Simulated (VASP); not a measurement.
# TePd (P6_3/mmc) in VASP: notebook

TePd is run at these levels: PBEsol; tasks: relaxation of cell and atoms.

All numbers are computed with VASP 6.6.1; they aren't measurements. Logs are shortened: lines on timing, memory, paths and dates and some standing lists are left out, and cuts for length are marked.

### 1 The cell of the first run

It takes space group P6_3/mmc (No. 194, hexagonal). Conventional cell: a = 4.158 Å, b = 4.158 Å, c = 5.616 Å, α = 90.00°, β = 90.00°, γ = 120.00°. Within 3.7 Å of Te (site symmetry -6m2) lie 6 Pd at 2.78 Å and 6 Te at 3.69 Å. Within 3.7 Å of Pd (site symmetry -3m) lie 6 Te at 2.78 Å and 2 Pd at 2.81 Å.

### 2 Relaxation of cell and atoms, PBEsol, target pressure 7 GPa, at which the enthalpy is minimised

Contents of INCAR:

```
SYSTEM = TePd
ALGO     = Normal         ! electronic algorithm
EDIFF    = 1E-7           ! SCF threshold, eV
EDIFFG   = -0.002         ! ionic threshold
ENCUT    = 600            ! plane-wave cutoff, eV
GGA      = PS             ! functional
IBRION   = 2              ! ionic algorithm
ISIF     = 3              ! what is computed and relaxed
ISMEAR   = -1             ! smearing method
LASPH    = .True.         ! aspherical terms in the spheres
LCHARG   = .False.        ! write CHGCAR
LREAL    = .False.        ! projectors in reciprocal space
LWAVE    = .False.        ! write WAVECAR
NELM     = 60             ! most SCF steps
NSW      = 100            ! ionic steps
PREC     = Accurate       ! precision mode
PSTRESS  = 70.0         
SIGMA    = 0.1            ! smearing width, eV
```

Contents of KPOINTS:

```
k-points
0
Gamma
  12 12 8
  0 0 0
```

Contents of POSCAR:

```
TePd
1.0
    4.1582679779      0.0000000000      0.0000000000
   -2.0791339890      3.6011657046      0.0000000000
    0.0000000000      0.0000000000      5.6163440830
Te Pd
2 2
Direct
    0.3333333333      0.6666666667      0.2500000000
    0.6666666667      0.3333333333      0.7500000000
    0.0000000000      0.0000000000      0.0000000000
    0.0000000000      0.0000000000      0.5000000000
```

Potentials or basis: VASP PAW PBE potentials, release 64 (Te, Pd).

On the command line:

```sh
> cat potpaw_PBE.64/Te/POTCAR potpaw_PBE.64/Pd/POTCAR > POTCAR
> mpirun -np 1 vasp_std > vasp.out
```

OUTCAR:

```text
SYSTEM = TePd
   EDIFF = 1E-7
   EDIFFG = -0.002
   ENCUT = 600
   GGA = PS
   IBRION = 2
   ISIF = 3
   ISMEAR = -1
   LASPH = .True.
   LREAL = .False.
   NELM = 60
   NSW = 100
   PREC = Accurate
   PSTRESS = 70.0

 ion  position               nearest neighbor table
   1  0.333  0.667  0.250-   3 2.78   4 2.78   3 2.78   4 2.78   3 2.78   4 2.78
   2  0.667  0.333  0.750-   3 2.78   4 2.78   3 2.78   4 2.78   3 2.78   4 2.78
   3  0.000  0.000  0.000-   1 2.78   2 2.78   2 2.78   1 2.78   2 2.78   1 2.78   4 2.81   4 2.81

   4  0.000  0.000  0.500-   1 2.78   2 2.78   2 2.78   1 2.78   2 2.78   1 2.78   3 2.81   3 2.81

  LATTYP: Found a hexagonal cell.
 ALAT       =     4.1582679779
 C/A-ratio  =     1.3506450553

  Lattice vectors:

 A1 = (   4.1582679779,   0.0000000000,   0.0000000000)
 A2 = (  -2.0791339890,   3.6011657046,   0.0000000000)
 A3 = (   0.0000000000,   0.0000000000,   5.6163440830)

Analysis of symmetry for initial positions (statically):
=====================================================================
 Subroutine PRICEL returns:
 Original cell was already a primitive cell.

 Routine SETGRP: Setting up the symmetry group for a
 hexagonal supercell.

 Subroutine GETGRP returns: Found 24 space group operations
 (whereof 12 operations were pure point group operations)
 out of a pool of 24 trial point group operations.

The static configuration has the point symmetry D_3d.
 The point group associated with its full space group is D_6h.

Analysis of symmetry for dynamics (positions and initial velocities):
=====================================================================
 Subroutine PRICEL returns:
 Original cell was already a primitive cell.

 Routine SETGRP: Setting up the symmetry group for a
 hexagonal supercell.

 Subroutine GETGRP returns: Found 24 space group operations
 (whereof 12 operations were pure point group operations)
 out of a pool of 24 trial point group operations.

The dynamic configuration has the point symmetry D_3d.
 The point group associated with its full space group is D_6h.

 Subroutine INISYM returns: Found 24 space group operations
 (whereof 12 operations are pure point group operations),
 and found     1 'primitive' translations

----------------------------------------------------------------------------------------

                                     Primitive cell

  volume of cell :      84.1026

  direct lattice vectors                    reciprocal lattice vectors
     4.158267978  0.000000000  0.000000000     0.240484742  0.138843930  0.000000000
    -2.079133989  3.601165705  0.000000000     0.000000000  0.277687861  0.000000000
     0.000000000  0.000000000  5.616344083     0.000000000  0.000000000  0.178051769

  length of vectors
     4.158267978  4.158267978  5.616344083     0.277687861  0.277687861  0.178051769

  position of ions in fractional coordinates (direct lattice)
     0.333333333  0.666666667  0.250000000
     0.666666667  0.333333333  0.750000000
     0.000000000  0.000000000  0.000000000
     0.000000000  0.000000000  0.500000000

  ion indices of the primitive-cell ions
   primitive index   ion index
                 1           1
                 2           2
                 3           3
                 4           4

----------------------------------------------------------------------------------------

 KPOINTS: k-points

Automatic generation of k-mesh.
 Grid dimensions read from file:
 generate k-points for:   12   12    8

 Generating k-lattice:

  Cartesian coordinates                     Fractional coordinates (reciprocal lattice)
     0.020040395  0.011570328  0.000000000     0.083333333  0.000000000  0.000000000
     0.000000000  0.023140655  0.000000000     0.000000000  0.083333333  0.000000000
     0.000000000  0.000000000  0.022256471     0.000000000  0.000000000  0.125000000

  Length of vectors
     0.023140655  0.023140655  0.022256471

  Shift w.r.t. Gamma in fractional coordinates (k-lattice)
     0.000000000  0.000000000  0.000000000

 Subroutine IBZKPT returns following result:
 ===========================================

 Found     95 irreducible k-points:

 Following reciprocal coordinates:
            Coordinates               Weight
  0.000000  0.000000  0.000000      1.000000
  0.083333 -0.000000  0.000000      6.000000
  0.166667  0.000000  0.000000      6.000000
  0.250000 -0.000000  0.000000      6.000000
  0.333333  0.000000  0.000000      6.000000
  0.416667 -0.000000  0.000000      6.000000
[... 16 lines left out ...]
  0.250000 -0.000000  0.125000     12.000000
  0.333333  0.000000  0.125000     12.000000
 [... further k-points ...]
   k-points           NKPTS =     95   k-points in BZ     NKDIM =     95   number of bands    NBANDS=     20
   number of dos      NEDOS =    301   number of ions     NIONS =      4
   total plane-waves  NPLWV =  62208
   dimension x,y,z NGX =    36 NGY =   36 NGZ =   48
   dimension x,y,z NGXF=    72 NGYF=   72 NGZF=   96
   ions per type =               2   2
   NGX,Y,Z   is equivalent  to a cutoff of  14.39, 14.39, 14.21 a.u.
   NGXF,Y,Z  is equivalent  to a cutoff of  28.79, 28.79, 28.42 a.u.
 SYSTEM =  TePd
   PREC   = accura    normal or accurate (medium, high low for compatibility)
   ISTART =      0    job   : 0-new  1-cont  2-samecut
   ICHARG =      2    charge: 1-file 2-atom 10-const
   ISPIN  =      1    spin polarized calculation?
   LNONCOLLINEAR =      F non collinear calculations
   LSORBIT =      F    spin-orbit coupling
   LASPH  =      T    aspherical Exc in radial PAW
   ENCUT  =  600.0 eV  44.10 Ry    6.64 a.u.   8.31  8.31 11.22*2*pi/ulx,y,z
   NELM   =     60;   NELMIN=  2; NELMDL= -5     # of ELM steps
   EDIFF  = 0.1E-06   stopping-criterion for ELM
   LREAL  =      F    real-space projection
   EDIFFG = -.2E-02   stopping-criterion for IOM
   NSW    =    100    number of steps for IOM
   IBRION =      2    ionic relax: 0-MD 1-quasi-New 2-CG
   NFREE  =      1    steps in history (QN), initial steepest desc. (CG)
   ISIF   =      3    stress and relaxation
   ISYM   =      2    0-nonsym 1-usesym 2-fastsym
   POTIM  = 0.5000    time-step for ionic-motion
   TEBEG  =    0.0;   TEEND  =   0.0 temperature during run
   PSTRESS=   70.0 pullay stress
   NELECT =      32.0000    total number of electrons
   NUPDOWN=      -1.0000    fix difference up-down
   EMIN   =  10.00;   EMAX   =-10.00  energy-range for DOS
   EFERMI =   0.00;   METHOD = LEGACY
   ISMEAR =    -1;   SIGMA  =   0.10  broadening in eV -4-tet -1-fermi 0-gaus
   EFERMI_NEDOS =   21; number of points for ismear=-14 and -15
   IALGO  =     38    algorithm
   IMIX   =      4    mixing-type and parameters
     AMIX     =   0.40;   BMIX     =  1.00
     AMIX_MAG =   1.60;   BMIX_MAG =  1.00
  volume/ion in A,a.u.               =      21.03       141.89
  Fermi-wavevector in a.u.,A,eV,Ry     =   1.186283  2.241750 19.147043  1.407268
  Thomas-Fermi vector in A             =   2.322459
   LORBIT       =      0    0 simple, 1 ext, 2 COOP (PROOUT), +10 PAW based schemes
   GGA     = PS    functional components
   LHFCALC =     F    Hartree Fock is set to
   AEXX    =    0.0000 exact exchange contribution
   IVDW    =     0    specifies the selected vdW correction
   LEPSILON=     F    determine dielectric tensor
   LRPA    =     F    only Hartree local field effects (RPA)
 conjugate gradient relaxation of ions
 non-spin polarized calculation
  energy-cutoff  :      600.00
  volume of cell :       84.10
 maximum number of plane-waves:      2854
 NGX is ok and might be reduce to    36
   NGX = 17   NGY = 17   NGZ = 23

--------------------------------------- Ionic step        1  -------------------------------------------

 number of electron      32.0000005 magnetization

 Free energy of the ion-electron system (eV)
  ---------------------------------------------------
  ext. energy  EPLUGINS =         0.00000000
  ---------------------------------------------------
  free energy    TOTEN  =       -20.54512389 eV

  energy without entropy =      -20.47858662  energy(sigma->0) =      -20.51185526

 E-fermi :   9.1630     XC(G=0): -11.3156

 val. band max:        9.1606979120   @ k =   0.3333   0.3333   0.1250
 cond. band min:       9.1818957467   @ k =   0.0833   0.0833   0.5000
 fundamental gap:      0.0211978347
 Fermi energy:         9.1629760945

 k-point     1 :       0.0000    0.0000    0.0000
  band No.  band energies     occupation
      1      -4.3864      2.00000
      2      -1.9233      2.00000
      3       2.5960      2.00000
      4       3.6485      2.00000
      5       3.6485      2.00000
      6       4.5883      2.00000
[... 12 lines left out ...]
     19      11.3932      0.00000
[... 513 lines left out ...]
      4       3.6762      2.00000
      5       3.9154      2.00000
      6       4.7261      2.00000
[... 12 lines left out ...]
     19      12.6702      0.00000
     20      13.2123      0.00000

 [... further k-points ...]

------------------------ aborting loop because EDIFF is reached ----------------------------------------

  FORCE on cell =-STRESS in cart. coord.  units (eV):
  Direction    XX          YY          ZZ          XY          YZ          ZX
  --------------------------------------------------------------------------------------
  -------------------------------------------------------------------------------------
  Total       -0.0102623     -0.0102623     -0.0234697      0.0000000      0.0000000      0.0000000
  in kB       -0.1954988     -0.1954988     -0.4471045      0.0000000      0.0000000      0.0000000
  external PRESSURE =     -70.2793674 kB  Pullay stress =      70.0000000 kB
[... 305 lines left out ...]
  enthalpy is  TOTEN    =       -16.9704335690 eV   P V=        3.4861324769

--------------------------------------- Ionic step        9  -------------------------------------------

 number of electron      31.9999997 magnetization

 Free energy of the ion-electron system (eV)
  ---------------------------------------------------
  ext. energy  EPLUGINS =         0.00000000
  ---------------------------------------------------
  free energy    TOTEN  =       -20.45628763 eV

  energy without entropy =      -20.39321294  energy(sigma->0) =      -20.42475028

 E-fermi :  10.0432     XC(G=0): -11.5845

 val. band max:       10.0371604888   @ k =   0.3333   0.3333   0.1250
 cond. band min:      10.0454093027   @ k =   0.2500   0.1667   0.2500
 fundamental gap:      0.0082488139
 Fermi energy:        10.0431736139

 k-point     1 :       0.0000    0.0000    0.0000
  band No.  band energies     occupation
      1      -3.9624      2.00000
      2      -1.2157      2.00000
      3       3.0244      2.00000
      4       4.1044      2.00000
      5       4.1044      2.00000
      6       5.0510      2.00000
[... 12 lines left out ...]
     19      12.1280      0.00000
[... 513 lines left out ...]
      4       4.1599      2.00000
      5       4.3848      2.00000
      6       5.2042      2.00000
[... 12 lines left out ...]
     19      13.5302      0.00000
     20      14.1498      0.00000

 [... further k-points ...]

------------------------ aborting loop because EDIFF is reached ----------------------------------------

  FORCE on cell =-STRESS in cart. coord.  units (eV):
  Direction    XX          YY          ZZ          XY          YZ          ZX
  --------------------------------------------------------------------------------------
  -------------------------------------------------------------------------------------
  Total        3.4914692      3.4914692      3.4912536     -0.0000000     -0.0000000     -0.0000000
  in kB       70.1128287     70.1128287     70.1084989     -0.0000000     -0.0000000     -0.0000000
  external PRESSURE =       0.1113854 kB  Pullay stress =      70.0000000 kB
[... 19 lines left out ...]
  FREE ENERGIE OF THE ION-ELECTRON SYSTEM (eV)
  ---------------------------------------------------
  free  energy   TOTEN  =       -20.4562876269 eV

  energy  without entropy=      -20.3932129403  energy(sigma->0) =      -20.42475028

  enthalpy is  TOTEN    =       -16.9704370717 eV   P V=        3.4858505552

 reached required accuracy - stopping structural energy minimisation
```

Wall time 12 min (1 thread of Intel Xeon 6975P-C (Granite Rapids), shared host); peak memory 0.38 GiB.

What came out:

```
Free energy                                                : -20.4563 eV
Relaxed volume                                             : 19.95 Å³/atom
Relaxed cell                                               : a = 4.088 Å, b = 4.088 Å, c = 5.513 Å, α = 90.00°, β = 90.00°, γ = 120.00°
Space group after relaxing (to 0.1 Å)                      : P6_3/mmc (No. 194)
Energy change on relaxing (the run minimises the enthalpy) : +22.2 meV/atom
Ionic steps                                                : 9
Pressure after relaxing                                    : 7.0 GPa
Band gap on the k mesh                                     : zero (bands 16 and 17 overlap by 1.41 eV)
```

Step by step:
```tsv
step	energy change (eV)	largest force (eV/Å)	pressure (GPa)	volume (Å³)
1	0.0000	0.0000	-0.03	84.10
2	0.6564	0.0000	22.55	73.37
3	0.0845	0.0000	6.82	79.89
4	0.0881	0.0000	6.97	79.80
5	0.0919	0.0000	7.13	79.72
6	0.0845	0.0000	6.82	79.89
7	0.0882	0.0000	6.98	79.80
8	0.0886	0.0000	7.00	79.79
9	0.0888	0.0000	7.01	79.79
```

Final structure:
```yaml
crystal:
  lattice:
    - [4.08789, 0.00000, 0.00000]
    - [-2.04395, 3.54022, 0.00000]
    - [0.00000, 0.00000, 5.51305]
  atoms:
    - { symbol: Te, position: [0.33333, 0.66667, 0.25000] }
    - { symbol: Te, position: [0.66667, 0.33333, 0.75000] }
    - { symbol: Pd, position: [0.00000, 0.00000, 0.00000] }
    - { symbol: Pd, position: [0.00000, 0.00000, 0.50000] }
```

Levels at points of the mesh, in eV from the Fermi level:
| k point | band 14 | band 15 | band 16 | band 17 | band 18 | band 19 |
| --- | --- | --- | --- | --- | --- | --- |
| (0.00, 0.00, 0.00) | -1.20 | -0.19 | 0.58 | 1.91 | 1.91 | 2.08 |
| (0.50, 0.00, 0.00) | -2.38 | -2.31 | -1.60 | 0.95 | 2.46 | 3.86 |
| (0.00, 0.00, 0.50) | -1.94 | 0.92 | 0.92 | 0.92 | 0.92 | 4.54 |
| (0.50, 0.00, 0.50) | -2.90 | -0.53 | -0.53 | 0.54 | 0.54 | 3.47 |

Caveat: the cell is relaxed towards a set pressure, so the run minimises the enthalpy, not the energy; the PAW data sets were made with another functional, which shifts forces and pressure a little; spin-orbit coupling is left out, which moves the levels of the heavy elements.

(Continued in part 2 of 2.)
